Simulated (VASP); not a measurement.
# GaP: molecular dynamics with a thermostat

GaP, F-43m (no. 216), 8 atoms in the cell. PBE, molecular dynamics; PAW potentials Ga, P (PBE set).

Ensemble: NVT; Temperature set (K): 600.

## Input

INCAR:
```
ALGO = Normal ; ANDERSEN_PROB = 0.05
EDIFF = 1E-5 ; ENCUT = 260
GGA = PE ; IBRION = 0
ISIF = 2 ; ISMEAR = 0
ISYM = 0 ; KPAR = 2
LASPH = True ; LCHARG = False
LREAL = Auto ; LWAVE = False
MDALGO = 1 ; NELM = 60
NELMIN = 4 ; NSW = 80
POTIM = 2.0 ; PREC = Normal
RANDOM_SEED = 761743 0 0 ; SIGMA = 0.05
TEBEG = 600 ; TEEND = 600
```

KPOINTS:
```
k-points
0
Monkhorst-Pack
  2 2 2
```

POSCAR:
```
GaP
1.0
    5.4505000000      0.0000000000      0.0000000000
    0.0000000000      5.4505000000      0.0000000000
    0.0000000000      0.0000000000      5.4505000000
Ga P
4 4
Direct
    0.0000000000      0.0000000000      0.0000000000
    0.0000000000      0.5000000000      0.5000000000
    0.5000000000      0.0000000000      0.5000000000
    0.5000000000      0.5000000000      0.0000000000
    0.2500000000      0.2500000000      0.2500000000
    0.2500000000      0.7500000000      0.7500000000
    0.7500000000      0.2500000000      0.7500000000
    0.7500000000      0.7500000000      0.2500000000
```

Commands:
```
cat potpaw_PBE.64/Ga/POTCAR potpaw_PBE.64/P/POTCAR > POTCAR
mpirun -np 2 vasp_std > vasp.out
```

## Result

- Mean temperature (K): 415
- Rise of the mean potential energy above the start (meV/atom): 45.4
- Electronic steps per ionic step after the first: 4.3

Course of the run:

| Time (fs) | Temperature (K) | Potential energy less the first (meV/atom) |
|---|---|---|
| 2 | 600 | 0.0 |
| 14 | 347 | 30.4 |
| 26 | 282 | 56.4 |
| 38 | 489 | 32.9 |
| 50 | 364 | 39.7 |
| 62 | 285 | 60.0 |
| 74 | 743 | 41.5 |
| 88 | 385 | 52.7 |
| 100 | 417 | 53.3 |
| 112 | 283 | 59.6 |
| 124 | 312 | 49.2 |
| 136 | 361 | 50.5 |
| 148 | 527 | 45.6 |
| 160 | 484 | 46.1 |

REPORT:
```
MDALGO =   1
         ANDERSEN_PROB =  0.05000000
               SCALING =       0
                 CNEXP =     9.000   14.000
           RANDOM_SEED =            761743                0                0

   original number of atomic DOF:         21
   number of independent constraints:      0
   number of active DOF:                  21

========================================
         MD step No.       1
========================================

  Atomic velocities initialized by STEP_tb

  >Energies
                    E_tot             E_pot             E_kin               EPS                ES
   e_b>   -0.35264351E+02   -0.35807247E+02    0.54289625E+00    0.00000000E+00    0.00000000E+00

  >Temperature
               T_sim     T_inst
   tmprt>    600.000    600.001

  >Thermostat, num. of collisions:                0

           RANDOM_SEED =            761743              102                0

[... steps left out ...]

========================================
         MD step No.      80
========================================

  >Energies
                    E_tot             E_pot             E_kin               EPS                ES
   e_b>   -0.35001037E+02   -0.35438549E+02    0.43751299E+00    0.00000000E+00    0.00000000E+00

  >Temperature
               T_sim     T_inst
   tmprt>    600.000    483.533

  >Thermostat, num. of collisions:                0

           RANDOM_SEED =            761743             5000                0
```

OSZICAR:
```
N       E                     dE             d eps       ncg     rms          rms(c)
DAV:   1     0.796236607028E+02    0.79624E+02   -0.84672E+03   168   0.746E+02
DAV:   2    -0.304028894351E+02   -0.11003E+03   -0.10334E+03   228   0.150E+02
DAV:   3    -0.369282634657E+02   -0.65254E+01   -0.64375E+01   216   0.378E+01
DAV:   4    -0.370471434678E+02   -0.11888E+00   -0.11872E+00   201   0.567E+00
DAV:   5    -0.370500856024E+02   -0.29421E-02   -0.29420E-02   206   0.802E-01    0.107E+01
DAV:   6    -0.360053029490E+02    0.10448E+01   -0.18587E+00   203   0.538E+00    0.682E+00
DAV:   7    -0.358131451131E+02    0.19216E+00   -0.87922E-01   240   0.380E+00    0.225E+00
DAV:   8    -0.358057828023E+02    0.73623E-02   -0.89481E-02   201   0.137E+00    0.286E-01
DAV:   9    -0.358066075707E+02   -0.82477E-03   -0.50803E-03   198   0.389E-01    0.119E-01
DAV:  10    -0.358071916610E+02   -0.58409E-03   -0.72646E-04   193   0.152E-01    0.344E-02
DAV:  11    -0.358072463938E+02   -0.54733E-04   -0.16538E-04   224   0.596E-02    0.352E-02
DAV:  12    -0.358072469873E+02   -0.59347E-06   -0.17048E-05   114   0.220E-02
[... left out ...]
     79 T=   489. E= -.34996604E+02 F= -.35439163E+02 E0= -.35439163E+02  EK= 0.44256E+00 SP= 0.00E+00 SK= 0.00E+00
[... last step whole ...]
       N       E                     dE             d eps       ncg     rms          rms(c)
DAV:   1    -0.354377926985E+02    0.13702E-02   -0.10932E-01   188   0.178E+00    0.174E-01
DAV:   2    -0.354385992830E+02   -0.80658E-03   -0.87983E-03   208   0.486E-01    0.711E-02
DAV:   3    -0.354385663004E+02    0.32983E-04   -0.14622E-04   232   0.775E-02    0.502E-02
DAV:   4    -0.354385481362E+02    0.18164E-04   -0.10865E-04   208   0.532E-02    0.175E-02
DAV:   5    -0.354385494957E+02   -0.13595E-05   -0.21331E-05   176   0.251E-02
     80 T=   484. E= -.35001037E+02 F= -.35438549E+02 E0= -.35438549E+02  EK= 0.43751E+00 SP= 0.00E+00 SK= 0.00E+00
```

Limits: 160 fs of 8 atoms are too short for converged averages; the cell is only 5.5 Å across, so each atom moves in step with near copies of itself.

VASP 6.6.1 took 161 s on 2 cores (AMD EPYC 9R45 (Zen 5)), a shared host.
